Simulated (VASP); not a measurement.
# CsAuBr3 (I4/mmm) in VASP: settings compared

Aim: see how the results for CsAuBr3 move with the level of theory and the settings. Levels: LDA, r2SCAN. Tasks: single point.

All numbers are computed with VASP 6.6.1; they aren't measurements. Logs are shortened: lines on timing, memory, paths and dates and some standing lists are left out, and cuts for length are marked.

## 1. The cell of the first run

Symmetry: I4/mmm, No. 139, tetragonal system. Conventional cell: a = 7.883 Å, b = 7.883 Å, c = 11.489 Å, α = 90.00°, β = 90.00°, γ = 90.00°. Within 3.4 Å of Au (site symmetry 4/mmm) lie 6 Br at 2.47 to 3.31 Å. Within 3.2 Å of Au (site symmetry 4/mmm) lie 6 Br at 2.44 to 3.10 Å. Br (site symmetry m2m) has 2 Au at 2.47 to 3.10 Å within 3.3 Å. Within 3.4 Å of Br (site symmetry 4mm) lie 2 Au at 2.44 to 3.31 Å. Cs (site symmetry -4m2) has 12 Br at 3.97 to 4.01 Å and 8 Au at 4.88 Å within 5.2 Å.

## 2. Single point, LDA

Input file INCAR:

```
SYSTEM = CsAuBr3
  PREC = Accurate
  ENCUT = 520
  EDIFF = 1E-7
  ISMEAR = -1
  SIGMA = 0.1
  LREAL = .False.
  LASPH = .True.
  NELM = 60
  ALGO = Normal
  ISIF = 2
  LWAVE = .False.
  LCHARG = .False.
  NBANDS = 52
```

Input file KPOINTS:

```
Automatic mesh
0
Gamma
  3 3 3
  0 0 0
```

Input file POSCAR:

```
CsAuBr3
1.0
    0.0000000000      7.8832040000      0.0000000000
    7.8832040000      0.0000000000      0.0000000000
    3.9416020000      3.9416020000     -5.7443090000
Au Br Cs
2 6 2
Direct
    0.0000000000      0.0000000000      0.0000000000
    0.5000000000      0.5000000000      0.0000000000
    0.2220000000      0.2220000000      0.0000000000
    0.2220000000      0.7780000000      0.0000000000
    0.7780000000      0.7780000000      0.0000000000
    0.7780000000      0.2220000000      0.0000000000
    0.7122000000      0.7122000000      0.5756000000
    0.2878000000      0.2878000000      0.4244000000
    0.7500000000      0.2500000000      0.5000000000
    0.2500000000      0.7500000000      0.5000000000
```

Potentials or basis: VASP PAW LDA potentials, release 64 (Au, Br, Cs_sv).

Started as:

```bash
cat potpaw_LDA.64/Au/POTCAR potpaw_LDA.64/Br/POTCAR potpaw_LDA.64/Cs_sv/POTCAR > POTCAR
mpirun -np 1 vasp_std > vasp.out
```

OUTCAR:

```text
SYSTEM = CsAuBr3
   PREC = Accurate
   ENCUT = 520
   EDIFF = 1E-7
   ISMEAR = -1
   LREAL = .False.
   LASPH = .True.
   NELM = 60
   ISIF = 2

 ion  position               nearest neighbor table
   1  0.000  0.000  0.000-   3 2.47   4 2.47   5 2.47   6 2.47
   2  0.500  0.500  0.000-   7 2.44   8 2.44   5 3.10   6 3.10   3 3.10   4 3.10
   3  0.222  0.222  0.000-   1 2.47   2 3.10
   4  0.222  0.778  0.000-   1 2.47   2 3.10
   5  0.778  0.778  0.000-   1 2.47   2 3.10
   6  0.778  0.222  0.000-   1 2.47   2 3.10
   7  0.712  0.712  0.576-   2 2.44
   8  0.288  0.288  0.424-   2 2.44
   9  0.750  0.250  0.500-
  10  0.250  0.750  0.500-

  LATTYP: Found a body centered tetragonal cell.
 ALAT       =     7.8832040000
 C/A-ratio  =     1.4573538881

  Lattice vectors:

 A1 = (  -3.9416020000,   3.9416020000,   5.7443090000)
 A2 = (   3.9416020000,  -3.9416020000,   5.7443090000)
 A3 = (   3.9416020000,   3.9416020000,  -5.7443090000)

Analysis of symmetry for initial positions (statically):
=====================================================================
 Subroutine PRICEL returns:
 Original cell was already a primitive cell.

 Routine SETGRP: Setting up the symmetry group for a
 body centered tetragonal supercell.

 Subroutine GETGRP returns: Found 16 space group operations
 (whereof 16 operations were pure point group operations)
 out of a pool of 16 trial point group operations.

The static configuration has the point symmetry D_4h.

Analysis of symmetry for dynamics (positions and initial velocities):
=====================================================================
 Subroutine PRICEL returns:
 Original cell was already a primitive cell.

 Routine SETGRP: Setting up the symmetry group for a
 body centered tetragonal supercell.

 Subroutine GETGRP returns: Found 16 space group operations
 (whereof 16 operations were pure point group operations)
 out of a pool of 16 trial point group operations.

The dynamic configuration has the point symmetry D_4h.

 Subroutine INISYM returns: Found 16 space group operations
 (whereof 16 operations are pure point group operations),
 and found     1 'primitive' translations

----------------------------------------------------------------------------------------
[... 95 lines left out ...]
   NFREE  =      0    steps in history (QN), initial steepest desc. (CG)
   ISIF   =      2    stress and relaxation
   ISYM   =      2    0-nonsym 1-usesym 2-fastsym
   POTIM  = 0.5000    time-step for ionic-motion
   TEBEG  =    0.0;   TEEND  =   0.0 temperature during run
   PSTRESS=    0.0 pullay stress
   NELECT =      82.0000    total number of electrons
   NUPDOWN=      -1.0000    fix difference up-down
   EMIN   =  10.00;   EMAX   =-10.00  energy-range for DOS
   EFERMI =   0.00;   METHOD = LEGACY
   ISMEAR =    -1;   SIGMA  =   0.10  broadening in eV -4-tet -1-fermi 0-gaus
   EFERMI_NEDOS =   21; number of points for ismear=-14 and -15
   IALGO  =     38    algorithm
   IMIX   =      4    mixing-type and parameters
     AMIX     =   0.40;   BMIX     =  1.00
     AMIX_MAG =   1.60;   BMIX_MAG =  1.00
  volume/ion in A,a.u.               =      35.70       240.90
  Fermi-wavevector in a.u.,A,eV,Ry     =   1.002609  1.894657 13.676919  1.005225
  Thomas-Fermi vector in A             =   2.135107
   LORBIT       =      0    0 simple, 1 ext, 2 COOP (PROOUT), +10 PAW based schemes
   GGA     = CA    functional components
   LHFCALC =     F    Hartree Fock is set to
   AEXX    =    0.0000 exact exchange contribution
   IVDW    =     0    specifies the selected vdW correction
   LEPSILON=     F    determine dielectric tensor
   LRPA    =     F    only Hartree local field effects (RPA)
 non-spin polarized calculation
  energy-cutoff  :      520.00
  volume of cell :      356.98
 maximum number of plane-waves:      9654
 NGX is ok and might be reduce to    60
   NGX = 29   NGY = 29   NGZ = 29

 number of electron      81.9999999 magnetization

 Free energy of the ion-electron system (eV)
  ---------------------------------------------------
  ext. energy  EPLUGINS =         0.00000000
  ---------------------------------------------------
  free energy    TOTEN  =       -32.23511705 eV

  energy without entropy =      -32.23123118  energy(sigma->0) =      -32.23317411

 E-fermi :   0.7215     XC(G=0):  -8.4614

 val. band max:        0.1572216913   @ k =   0.3333   0.0000   0.0000
 cond. band min:       1.2997940609   @ k =   0.3333   0.0000   0.0000
 fundamental gap:      1.1425723697
 Fermi energy:         0.7215274324

 k-point     1 :       0.0000    0.0000    0.0000
  band No.  band energies     occupation
      1     -19.8085      2.00000
      2     -19.8020      2.00000
      3     -14.0402      2.00000
      4     -13.5333      2.00000
      5     -13.5333      2.00000
      6     -13.4965      2.00000
[... 319 lines left out ...]
     51       6.6649      0.00000
     52       6.9711      0.00000

------------------------ aborting loop because EDIFF is reached ----------------------------------------

  FORCE on cell =-STRESS in cart. coord.  units (eV):
  Direction    XX          YY          ZZ          XY          YZ          ZX
  --------------------------------------------------------------------------------------
  -------------------------------------------------------------------------------------
  Total       -5.2669623     -5.2669623     -5.3921352      0.0000000     -0.0000000      0.0000000
  in kB      -23.6389111    -23.6389111    -24.2007058      0.0000000     -0.0000000      0.0000000
  external PRESSURE =     -23.8261760 kB  Pullay stress =       0.0000000 kB

 VOLUME and BASIS-vectors are now :
 -----------------------------------------------------------------------------
  energy-cutoff  :      520.00
  volume of cell :      356.98
      direct lattice vectors                 reciprocal lattice vectors
     0.000000000  7.883204000  0.000000000     0.000000000  0.126851975  0.087042671
     7.883204000  0.000000000  0.000000000     0.126851975  0.000000000  0.087042671
     3.941602000  3.941602000 -5.744309000     0.000000000  0.000000000 -0.174085343

 POSITION                                       TOTAL-FORCE (eV/Angst)
 -----------------------------------------------------------------------------------
      0.00000      0.00000      0.00000        -0.000000     -0.000000      0.000000
      3.94160      3.94160      0.00000        -0.000000     -0.000000      0.000000
      1.75007      1.75007      0.00000         0.024390      0.024390      0.000000
      6.13313      1.75007      0.00000        -0.024390      0.024390      0.000000
      6.13313      6.13313      0.00000        -0.024390     -0.024390     -0.000000
      1.75007      6.13313      0.00000         0.024390     -0.024390     -0.000000
      7.88320      7.88320     -3.30642         0.000000      0.000000     -0.310268
      3.94160      3.94160     -2.43788        -0.000000     -0.000000      0.310268
      3.94160      7.88320     -2.87215         0.000000     -0.000000      0.000000
      7.88320      3.94160     -2.87215        -0.000000     -0.000000      0.000000
 -----------------------------------------------------------------------------------
    total drift:                                0.000000     -0.000000      0.000000

  FREE ENERGIE OF THE ION-ELECTRON SYSTEM (eV)
  ---------------------------------------------------
  free  energy   TOTEN  =       -32.2351170468 eV

  energy  without entropy=      -32.2312311820  energy(sigma->0) =      -32.23317411
```

OSZICAR:

```text
N       E                     dE             d eps       ncg     rms          rms(c)
DAV:   1     0.556734231502E+03    0.55673E+03   -0.34238E+04   624   0.133E+03
DAV:   2     0.166326375857E+02   -0.54010E+03   -0.52124E+03   776   0.241E+02
DAV:   3    -0.337127788797E+02   -0.50345E+02   -0.49975E+02   736   0.798E+01
DAV:   4    -0.346770718092E+02   -0.96429E+00   -0.96154E+00   744   0.123E+01
DAV:   5    -0.346963189782E+02   -0.19247E-01   -0.19220E-01   764   0.160E+00    0.153E+01
DAV:   6    -0.323498258443E+02    0.23465E+01   -0.10056E+01   676   0.191E+01    0.127E+01
DAV:   7    -0.322905341190E+02    0.59292E-01   -0.16909E+00   680   0.607E+00    0.652E+00
DAV:   8    -0.322429303846E+02    0.47604E-01   -0.17425E-01   752   0.227E+00    0.207E+00
DAV:   9    -0.322354286609E+02    0.75017E-02   -0.25539E-02   732   0.107E+00    0.390E-01
DAV:  10    -0.322351155841E+02    0.31308E-03   -0.43963E-03   728   0.314E-01    0.190E-01
DAV:  11    -0.322351451467E+02   -0.29563E-04   -0.97408E-04   692   0.171E-01    0.879E-02
DAV:  12    -0.322351138241E+02    0.31323E-04   -0.15053E-04   744   0.938E-02    0.188E-02
DAV:  13    -0.322351169273E+02   -0.31032E-05   -0.23827E-05   700   0.185E-02    0.824E-03
DAV:  14    -0.322351169736E+02   -0.46283E-07   -0.23727E-06   760   0.790E-03    0.330E-03
DAV:  15    -0.322351170468E+02   -0.73202E-07   -0.41225E-07   672   0.276E-03
   1 F= -.32235117E+02 E0= -.32233174E+02  d E =-.388586E-02
```

stdout:

```text
POSCAR found type information on POSCAR AuBrCs
 POSCAR found :  3 types and      10 ions
 scaLAPACK will be used
 LDA part: xc-table for (Slater(with rela. corr.)+CA(PZ))
 , standard interpolation
 POSCAR, INCAR and KPOINTS ok, starting setup
 FFT: planning ... GRIDC
 FFT: planning ... GRID_SOFT
 FFT: planning ... GRID
 WAVECAR not read
 entering main loop
```

Run time: 4.6 min. Hardware: 1 thread of Intel Xeon 8259CL, shared host; peak memory 0.43 GiB.

Results:

* Free energy: -32.2351 eV
* Pressure: -2.4 GPa
* Largest force: 0.310 eV/Å
* Band gap on the k mesh: 1.14 eV

Forces in eV/Å, atoms in the order of the input:
```
Au   0.000  0.000  0.000
Au   0.000  0.000  0.000
Br   0.024  0.024  0.000
Br  -0.024  0.024  0.000
Br  -0.024 -0.024  0.000
Br   0.024 -0.024  0.000
Br   0.000  0.000 -0.310
Br   0.000  0.000  0.310
Cs   0.000  0.000  0.000
Cs   0.000  0.000  0.000
```

Caveat: spin-orbit coupling is left out, which moves the levels of the heavy elements. A k mesh can miss the band edges.

## 3. Single point, r2SCAN

POSCAR is that of step 2.

Input file INCAR.step1:

```
SYSTEM = CsAuBr3
ALGO = Normal ; EDIFF = 1E-4
ENCUT = 520 ; GGA = PE
ISMEAR = -1 ; LASPH = .TRUE.
LCHARG = .FALSE. ; LREAL = .FALSE.
LWAVE = .TRUE. ; NBANDS = 52
NELM = 60 ; PREC = Accurate
SIGMA = 0.1
```

Input file INCAR.step2:

```
SYSTEM = CsAuBr3
ALGO = Normal ; EDIFF = 1E-7
ENCUT = 520 ; ISIF = 2
ISMEAR = -1 ; ISTART = 1
LASPH = .TRUE. ; LCHARG = .FALSE.
LMIXTAU = .TRUE. ; LREAL = .FALSE.
LWAVE = .FALSE. ; METAGGA = R2SCAN
NBANDS = 52 ; NELM = 60
PREC = Accurate ; SIGMA = 0.1
```

Input file KPOINTS:

```
k-points
0
G
  3 3 3
  0 0 0
```

Potentials or basis: VASP PAW PBE potentials, release 64 (Au, Br, Cs_sv).

Started as:

```bash
cat potpaw_PBE.64/Au/POTCAR potpaw_PBE.64/Br/POTCAR potpaw_PBE.64/Cs_sv/POTCAR > POTCAR
cp INCAR.step1 INCAR
mpirun -np 1 vasp_std > vasp.out
cp INCAR.step2 INCAR
mpirun -np 1 vasp_std > vasp.out
```

Run time: 26 min. Hardware: 1 thread of Intel Xeon 8259CL, shared host; peak memory 0.62 GiB.

The run converged. Its results:

```yaml
Free_energy: -241.2180 eV
Pressure: -0.1 GPa
Largest_force: 0.157 eV/Å
Band_gap_on_the_k_mesh: 1.22 eV
```

Forces in eV/Å, atoms in the order of the input:
```
Au   0.000  0.000  0.000
Au   0.000  0.000  0.000
Br   0.111  0.111  0.000
Br  -0.111  0.111  0.000
Br  -0.111 -0.111  0.000
Br   0.111 -0.111  0.000
Br   0.000  0.000 -0.064
Br   0.000  0.000  0.064
Cs   0.000  0.000  0.000
Cs   0.000  0.000  0.000
```

Levels at points of the mesh, in eV from the valence-band top:
```tsv
k point	band 37	band 38	band 39	band 40	band 41	band 42	band 43	band 44	band 45	band 46
(0.00, 0.00, 0.00)	-0.99	-0.57	-0.44	-0.37	-0.37	1.78	3.29	5.15	5.65	5.66
```

Caveat: the PAW data sets were made with another functional, which shifts forces and pressure a little; spin-orbit coupling is left out, which moves the levels of the heavy elements.
